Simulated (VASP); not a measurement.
# How SCF threshold and speed settings change a VASP run on YMn2

How sensitive are energy and pressure of YMn2 to the SCF threshold and speed settings? The series runs use PBE. The SCF threshold tried: EDIFF = 0.01; EDIFF = 0.001; EDIFF = 1E-04; EDIFF = 1E-05; EDIFF = 1E-06; EDIFF = 1E-08. The speed settings tried: KPAR = 1, NCORE = 1; KPAR = 1, NCORE = 2; KPAR = 1, NCORE = 8; KPAR = 2, NCORE = 1; KPAR = 2, NCORE = 4; KPAR = 8, NCORE = 1; LREAL = Auto; NSIM = 1; NSIM = 8; ALGO = Fast; ISYM = 0; PREC = Normal; LPLANE = .FALSE.. The start is a computed cell from the Materials Project.

Program: VASP 6.6.1. Level of theory: PBE, spin-polarised from a ferromagnetic start; plane waves and PAW (Y_sv, Mn_pv). Results are calculated unless marked as measured.

Report form: the programs' logs are mostly left out.

**1. The structure**

Symmetry: Fd-3m, No. 227, cubic system. The conventional cell has a = 7.241 Å, b = 7.241 Å, c = 7.241 Å, α = 90.00°, β = 90.00°, γ = 90.00°. Nearest to Y lie 12 Mn at 3.00 Å and 4 Y at 3.14 Å. Mn has 6 Mn at 2.56 Å and 6 Y at 3.00 Å nearest. Farther neighbours are not listed.

Coordinates:

```cif
data_structure
_symmetry_space_group_name_H-M 'Fd-3m:1'
_symmetry_Int_Tables_number 227
_cell_length_a 7.2414
_cell_length_b 7.2414
_cell_length_c 7.2414
_cell_angle_alpha 90.000
_cell_angle_beta 90.000
_cell_angle_gamma 90.000
_cell_volume 379.72
loop_
_atom_site_label
_atom_site_type_symbol
_atom_site_symmetry_multiplicity
_atom_site_Wyckoff_symbol
_atom_site_fract_x
_atom_site_fract_y
_atom_site_fract_z
_atom_site_occupancy
Y1 Y 8 b 0.25000 0.75000 0.25000 1
Mn1 Mn 16 c 0.12500 0.12500 0.12500 1
```

**2. SCF threshold: EDIFF = 0.01**

EDIFF stops the electronic loop; forces need it tighter than energies do. PBE, the usual starting point, adds the gradient of the density.

Input file INCAR:

```
SYSTEM = YMn2
PREC = Accurate
ENCUT = 400
EDIFF = 0.01
NELM = 100
ISMEAR = -1
SIGMA = 0.05
LREAL = .FALSE.
ALGO = Normal
GGA = PE
NBANDS = 58
ISPIN = 2
MAGMOM = 0 0 4 4 4 4
LASPH = .TRUE.
LMAXMIX = 4
LORBIT = 11
LWAVE = .FALSE.
LCHARG = .FALSE.
KPAR = 8
ISIF = 2
```

Input file POSCAR:

```
YMn2
1.0
    0.0000000000      3.6206780000      3.6206780000
    3.6206780000      0.0000000000      3.6206780000
    3.6206780000      3.6206780000      0.0000000000
Y Mn
2 4
Direct
    0.2500000000      0.2500000000      0.2500000000
    0.0000000000      0.0000000000      0.0000000000
    0.6250000000      0.6250000000      0.6250000000
    0.1250000000      0.6250000000      0.6250000000
    0.6250000000      0.1250000000      0.6250000000
    0.6250000000      0.6250000000      0.1250000000
```

Input file KPOINTS:

```
Automatic mesh
0
Gamma
7 7 7
0 0 0
```

The projector-augmented-wave data sets are Y_sv and Mn_pv (PBE family, release 64).

Launch:

```sh
$ mpirun -np 8 vasp_std
```

Run time: 23 s. Hardware: 8 MPI ranks of AMD EPYC 9R45, shared host; peak memory 2.5 GiB.

The magnetic state follows from one typed start and may not be the lowest.

This step gave:

```
SCF cycles                                        : 12
electrons                                         : 74
bands                                             : 58
irreducible k-points                              : 20
symmetry operations                               : 48
free energy (TOTEN)                               : -47.98 eV
energy at zero smearing                           : -47.94 eV
Fermi energy                                      : 6.651 eV
pressure                                          : -5.675 GPa
moment of the cell, from the last line of the log : 2.250 μB
metallic                                          : yes
```

Spin moment in the PAW sphere by atom:

```tsv
atom	spin moment in the PAW sphere (μB)
Y1	-0.134
Y2	-0.134
Mn3	0.633
Mn4	0.633
Mn5	0.633
Mn6	0.633
```

The series starts at -7.9899 eV an atom and -5.68 GPa, after 12 cycles in 23 s.

**3. SCF threshold: EDIFF = 0.001**

Changes to INCAR since step 2:

```diff
@@ -3,3 +3,3 @@
 ENCUT = 400
-EDIFF = 0.01
+EDIFF = 0.001
 NELM = 100
```

POSCAR is that of step 2.

KPOINTS is that of step 2.

Launch:

```sh
$ mpirun -np 8 vasp_std
```

It took 24 s on 8 MPI ranks; peak memory 2.5 GiB; 2.4 min of CPU time.

Against the run before the energy moves by +0.01 meV an atom and the pressure by +6.03 GPa, after 13 cycles in 24 s.

**4. SCF threshold: EDIFF = 1E-04**

Changes to INCAR since step 3:

```diff
@@ -3,3 +3,3 @@
 ENCUT = 400
-EDIFF = 0.001
+EDIFF = 1E-04
 NELM = 100
```

POSCAR is that of step 3.

KPOINTS is that of step 3.

Launch:

```sh
$ mpirun -np 8 vasp_std
```

The job ended after 28 s (8 MPI ranks; peak memory 2.5 GiB).

Against the run before the energy moves by -0.14 meV an atom and the pressure by -1.88 GPa, after 15 cycles in 28 s.

**5. SCF threshold: EDIFF = 1E-05**

Changes to INCAR since step 4:

```diff
@@ -3,3 +3,3 @@
 ENCUT = 400
-EDIFF = 1E-04
+EDIFF = 1E-05
 NELM = 100
```

POSCAR is that of step 4.

KPOINTS is that of step 4.

Launch:

```sh
$ mpirun -np 8 vasp_std
```

The job ended after 24 s (8 MPI ranks; peak memory 2.6 GiB; 2.9 min of CPU time).

Against the run before the energy stays within 0.01 meV an atom and the pressure within 0.01 GPa, after 15 cycles in 24 s.

**6. SCF threshold: EDIFF = 1E-06**

Changes to INCAR since step 5:

```diff
@@ -3,3 +3,3 @@
 ENCUT = 400
-EDIFF = 1E-05
+EDIFF = 1E-06
 NELM = 100
```

POSCAR is that of step 5.

KPOINTS is that of step 5.

Launch:

```sh
$ mpirun -np 8 vasp_std
```

Wall time 25 s (8 MPI ranks); peak memory 2.6 GiB.

Against the run before the energy moves by -0.02 meV an atom and the pressure by +0.06 GPa, after 18 cycles in 25 s.

**7. SCF threshold: EDIFF = 1E-08**

Changes to INCAR since step 6:

```diff
@@ -3,3 +3,3 @@
 ENCUT = 400
-EDIFF = 1E-06
+EDIFF = 1E-08
 NELM = 100
```

POSCAR is that of step 6.

KPOINTS is that of step 6.

Launch:

```sh
$ mpirun -np 8 vasp_std
```

Run time: 28 s. Hardware: 8 MPI ranks; peak memory 2.7 GiB; 3.6 min of CPU time.

Against the run before the energy stays within 0.01 meV an atom; the pressure moves by +0.01 GPa, after 23 cycles in 28 s.

**8. The SCF threshold series as a table**

This step: convergence of PBE results with the threshold; plane waves and PAW (VASP 6.6.1).

This step runs nothing: it gathers the runs above.

Differences are taken from the run with EDIFF = 1E-08. Results of the series, by row:

```tsv
setting	status	energy less the reference (meV/atom)	pressure (GPa)	moment (μB)	SCF cycles	wall time (s)
EDIFF = 0.01	converged	0.1504	-5.675	2.25	12	23
EDIFF = 0.001	converged	0.1605	0.3594	2.198	13	24
EDIFF = 1E-04	converged	0.0181	-1.523	2.176	15	28
EDIFF = 1E-05	converged	0.01799	-1.519	2.175	15	24
EDIFF = 1E-06	converged	6.40e-4	-1.458	2.166	18	25
EDIFF = 1E-08	converged	0	-1.444	2.166	23	28
```

**9. Speed settings: KPAR = 1, NCORE = 1**

This step: PBE, spin-polarised from a ferromagnetic start; plane waves and PAW (Y_sv, Mn_pv) (VASP 6.6.1).

KPAR splits the ranks over k-points and NCORE shares a band among ranks; these and NSIM or LPLANE change the time, not the physics, while LREAL, PREC, ALGO and ISYM can move both.

Changes to INCAR since step 7:

```diff
@@ -3,3 +3,3 @@
 ENCUT = 400
-EDIFF = 1E-08
+EDIFF = 1E-06
 NELM = 100
@@ -18,3 +18,4 @@
 LCHARG = .FALSE.
-KPAR = 8
+KPAR = 1
+NCORE = 1
 ISIF = 2
```

POSCAR is that of step 7.

KPOINTS is that of step 7.

Launch:

```sh
$ mpirun -np 8 vasp_std
```

Elapsed: 20 s, on 8 MPI ranks; peak memory 0.98 GiB; 2.6 min of CPU time.

Numbers from this step:

* SCF cycles: 18
* bands: 64
* pressure: -1.443 GPa

The series starts at -7.9900 eV an atom and -1.44 GPa, after 18 cycles in 20 s.

**10. Speed settings: KPAR = 1, NCORE = 2**

Changes to INCAR since step 9:

```diff
@@ -19,3 +19,3 @@
 KPAR = 1
-NCORE = 1
+NCORE = 2
 ISIF = 2
```

POSCAR is that of step 9.

KPOINTS is that of step 9.

Launch:

```sh
$ mpirun -np 8 vasp_std
```

Elapsed: 17 s, on 8 MPI ranks; peak memory 0.95 GiB; 2.2 min of CPU time.

Against the first of the series the energy stays within 0.01 meV an atom and the pressure within 0.01 GPa, after 18 cycles in 17 s.

**11. Speed settings: KPAR = 1, NCORE = 8**

Changes to INCAR since step 10:

```diff
@@ -19,3 +19,3 @@
 KPAR = 1
-NCORE = 2
+NCORE = 8
 ISIF = 2
```

POSCAR is that of step 10.

KPOINTS is that of step 10.

Launch:

```sh
$ mpirun -np 8 vasp_std
```

Wall time 22 s (8 MPI ranks); peak memory 0.9 GiB; 2.7 min of CPU time.

Against the first of the series the energy stays within 0.01 meV an atom; the pressure moves by -0.02 GPa, after 18 cycles in 22 s.

**12. Speed settings: KPAR = 2, NCORE = 1**

Changes to INCAR since step 11:

```diff
@@ -18,4 +18,4 @@
 LCHARG = .FALSE.
-KPAR = 1
-NCORE = 8
+KPAR = 2
+NCORE = 1
 ISIF = 2
```

POSCAR is that of step 11.

KPOINTS is that of step 11.

Launch:

```sh
$ mpirun -np 8 vasp_std
```

It took 18 s on 8 MPI ranks; peak memory 1.3 GiB; 2.4 min of CPU time.

Against the first of the series the energy stays within 0.01 meV an atom and the pressure within 0.01 GPa, after 18 cycles in 18 s.

**13. Speed settings: KPAR = 2, NCORE = 4**

Changes to INCAR since step 12:

```diff
@@ -19,3 +19,3 @@
 KPAR = 2
-NCORE = 1
+NCORE = 4
 ISIF = 2
```

POSCAR is that of step 12.

KPOINTS is that of step 12.

Launch:

```sh
$ mpirun -np 8 vasp_std
```

Wall time 17 s (8 MPI ranks); peak memory 1.2 GiB.

Against the first of the series the energy stays within 0.01 meV an atom; the pressure moves by -0.02 GPa, after 18 cycles in 17 s.

**14. Speed settings: KPAR = 8, NCORE = 1**

Changes to INCAR since step 13:

```diff
@@ -18,4 +18,4 @@
 LCHARG = .FALSE.
-KPAR = 2
-NCORE = 4
+KPAR = 8
+NCORE = 1
 ISIF = 2
```

POSCAR is that of step 13.

KPOINTS is that of step 13.

Launch:

```sh
$ mpirun -np 8 vasp_std
```

The job ended after 25 s (8 MPI ranks; peak memory 2.6 GiB).

Against the first of the series the energy stays within 0.01 meV an atom; the pressure moves by -0.02 GPa, after 18 cycles in 25 s.

**15. Speed settings: LREAL = Auto**

Changes to INCAR since step 14:

```diff
@@ -7,3 +7,3 @@
 SIGMA = 0.05
-LREAL = .FALSE.
+LREAL = Auto
 ALGO = Normal
@@ -19,3 +19,2 @@
 KPAR = 8
-NCORE = 1
 ISIF = 2
```

POSCAR is that of step 14.

KPOINTS is that of step 14.

Launch:

```sh
$ mpirun -np 8 vasp_std
```

Elapsed: 41 s, on 8 MPI ranks; peak memory 2.6 GiB; 5.4 min of CPU time.

Against the first of the series the energy moves by -0.03 meV an atom and the pressure by -0.06 GPa, after 18 cycles in 41 s.

**16. Speed settings: NSIM = 1**

Changes to INCAR since step 15:

```diff
@@ -7,3 +7,3 @@
 SIGMA = 0.05
-LREAL = Auto
+LREAL = .FALSE.
 ALGO = Normal
@@ -20 +20,2 @@
 ISIF = 2
+NSIM = 1
```

POSCAR is that of step 15.

KPOINTS is that of step 15.

Launch:

```sh
$ mpirun -np 8 vasp_std
```

Elapsed: 23 s, on 8 MPI ranks; peak memory 2.6 GiB; 3 min of CPU time.

Against the first of the series the energy stays within 0.01 meV an atom; the pressure moves by -0.06 GPa, after 18 cycles in 23 s.

**17. Speed settings: NSIM = 8**

Changes to INCAR since step 16:

```diff
@@ -20,2 +20,2 @@
 ISIF = 2
-NSIM = 1
+NSIM = 8
```

POSCAR is that of step 16.

KPOINTS is that of step 16.

Launch:

```sh
$ mpirun -np 8 vasp_std
```

Elapsed: 25 s, on 8 MPI ranks; peak memory 2.7 GiB.

Against the first of the series the energy stays within 0.01 meV an atom; the pressure moves by -0.01 GPa, after 17 cycles in 25 s.

**18. Speed settings: ALGO = Fast**

Changes to INCAR since step 17:

```diff
@@ -8,3 +8,3 @@
 LREAL = .FALSE.
-ALGO = Normal
+ALGO = Fast
 GGA = PE
@@ -20,2 +20 @@
 ISIF = 2
-NSIM = 8
```

POSCAR is that of step 17.

KPOINTS is that of step 17.

Launch:

```sh
$ mpirun -np 8 vasp_std
```

Elapsed: 36 s, on 8 MPI ranks; peak memory 2.7 GiB.

Against the first of the series the energy stays within 0.01 meV an atom and the pressure within 0.01 GPa, after 24 cycles in 36 s.

**19. Speed settings: ISYM = 0**

Changes to INCAR since step 18:

```diff
@@ -8,3 +8,3 @@
 LREAL = .FALSE.
-ALGO = Fast
+ALGO = Normal
 GGA = PE
@@ -20 +20,2 @@
 ISIF = 2
+ISYM = 0
```

POSCAR is that of step 18.

KPOINTS is that of step 18.

Launch:

```sh
$ mpirun -np 8 vasp_std
```

The job ended after 3 min (8 MPI ranks; peak memory 7.5 GiB).

Against the first of the series the energy stays within 0.01 meV an atom; the pressure moves by -0.01 GPa, after 24 cycles in 3 min.

**20. Speed settings: PREC = Normal**

Changes to INCAR since step 19:

```diff
@@ -1,3 +1,3 @@
 SYSTEM = YMn2
-PREC = Accurate
+PREC = Normal
 ENCUT = 400
@@ -20,2 +20 @@
 ISIF = 2
-ISYM = 0
```

POSCAR is that of step 19.

KPOINTS is that of step 19.

Launch:

```sh
$ mpirun -np 8 vasp_std
```

Elapsed: 16 s, on 8 MPI ranks; peak memory 2 GiB; 2.1 min of CPU time.

Against the first of the series the energy moves by +0.07 meV an atom and the pressure by -0.02 GPa, after 18 cycles in 16 s.

**21. Speed settings: LPLANE off**

Changes to INCAR since step 20:

```diff
@@ -1,3 +1,3 @@
 SYSTEM = YMn2
-PREC = Normal
+PREC = Accurate
 ENCUT = 400
@@ -20 +20,2 @@
 ISIF = 2
+LPLANE = .FALSE.
```

POSCAR is that of step 20.

KPOINTS is that of step 20.

Launch:

```sh
$ mpirun -np 8 vasp_std
```

Wall time 28 s (8 MPI ranks); peak memory 2.7 GiB.

Against the first of the series the energy stays within 0.01 meV an atom; the pressure moves by -0.02 GPa, after 18 cycles in 28 s.

**22. The speed settings series as a table**

This step: convergence of PBE results with the speed; plane waves and PAW (VASP 6.6.1).

This step runs nothing: it gathers the runs above.

Differences are taken from the run with PREC = Normal. Results of the series, by row:

```tsv
setting	status	energy less the reference (meV/atom)	pressure (GPa)	moment (μB)	SCF cycles	wall time (s)
KPAR = 1, NCORE = 1	converged	-0.07485	-1.443	2.166	18	20
KPAR = 1, NCORE = 2	converged	-0.07476	-1.445	2.166	18	17.4
KPAR = 1, NCORE = 8	converged	-0.07495	-1.458	2.166	18	22
KPAR = 2, NCORE = 1	converged	-0.07476	-1.445	2.166	18	18.4
KPAR = 2, NCORE = 4	converged	-0.07495	-1.458	2.166	18	17.4
KPAR = 8, NCORE = 1	converged	-0.07495	-1.458	2.166	18	25
LREAL = Auto	converged	-0.1054	-1.5	2.167	18	41
NSIM = 1	converged	-0.07497	-1.499	2.167	18	23
NSIM = 8	converged	-0.07509	-1.448	2.167	17	25
ALGO = Fast	converged	-0.07533	-1.446	2.166	24	36
ISYM = 0	converged	-0.07572	-1.451	2.167	24	177
PREC = Normal	converged	0	-1.465	2.166	18	16.4
LPLANE = .FALSE.	converged	-0.07495	-1.458	2.166	18	28
```

**23. Results**

```json
{
 "SCF threshold from which the energy stays within 10 meV/atom of the reference": "EDIFF = 0.01",
 "SCF threshold from which the energy stays within 1 meV/atom of the reference": "EDIFF = 0.01",
 "SCF threshold from which the pressure stays within 0.2 GPa of the reference": "EDIFF = 1E-04",
 "spread of the pressure over the SCF threshold": "6.03 GPa",
 "spread of the energy over the SCF threshold": "0.161 meV/atom",
 "fastest of the speed settings": "PREC = Normal (16 s)",
 "slowest of the speed settings": "ISYM = 0 (3 min)",
 "spread of the pressure over the speed settings": "0.0573 GPa",
 "spread of the energy over the speed settings": "0.105 meV/atom"
}
```

What this shows: From EDIFF = 0.01 on, the energy stays within 1 meV an atom of the reference, at 82 % of its time. The pressure holds within 0.2 GPa from EDIFF = 1E-04 on. The loosest stop saves 11 of 23 cycles and costs +0.2 meV an atom, -4.23 GPa. Among the speed settings, LREAL = Auto moves the energy most against PREC = Normal (-0.1 meV an atom), and LREAL = Auto the pressure (-0.04 GPa). No setting beats the 16 s of PREC = Normal by a fifth or more; the slowest converged run is ISYM = 0, at 3 min. On a shared host such times are rough. Forces vanish by symmetry in this cell, so the series can't test them.

[Lines on the potential files, build, host, timing and source positions are cut from VASP's logs without a mark.]

[Logs are printed without paths, hosts, clocks, repeated set-up lines and the standing remarks that a program may print on its own settings, such as how far it seeks lower states.]

[Hosts, paths, dates, database ids (printed as entryN), source tags and the programs' standing remarks are cut or masked in the printed files.]

[A measured line is paired with the nearest computed mode of its activity, which favours agreement.]

[In band tables of VASP the shares of atoms and orbitals are scaled to a sum of 1 inside the atoms' spheres.]
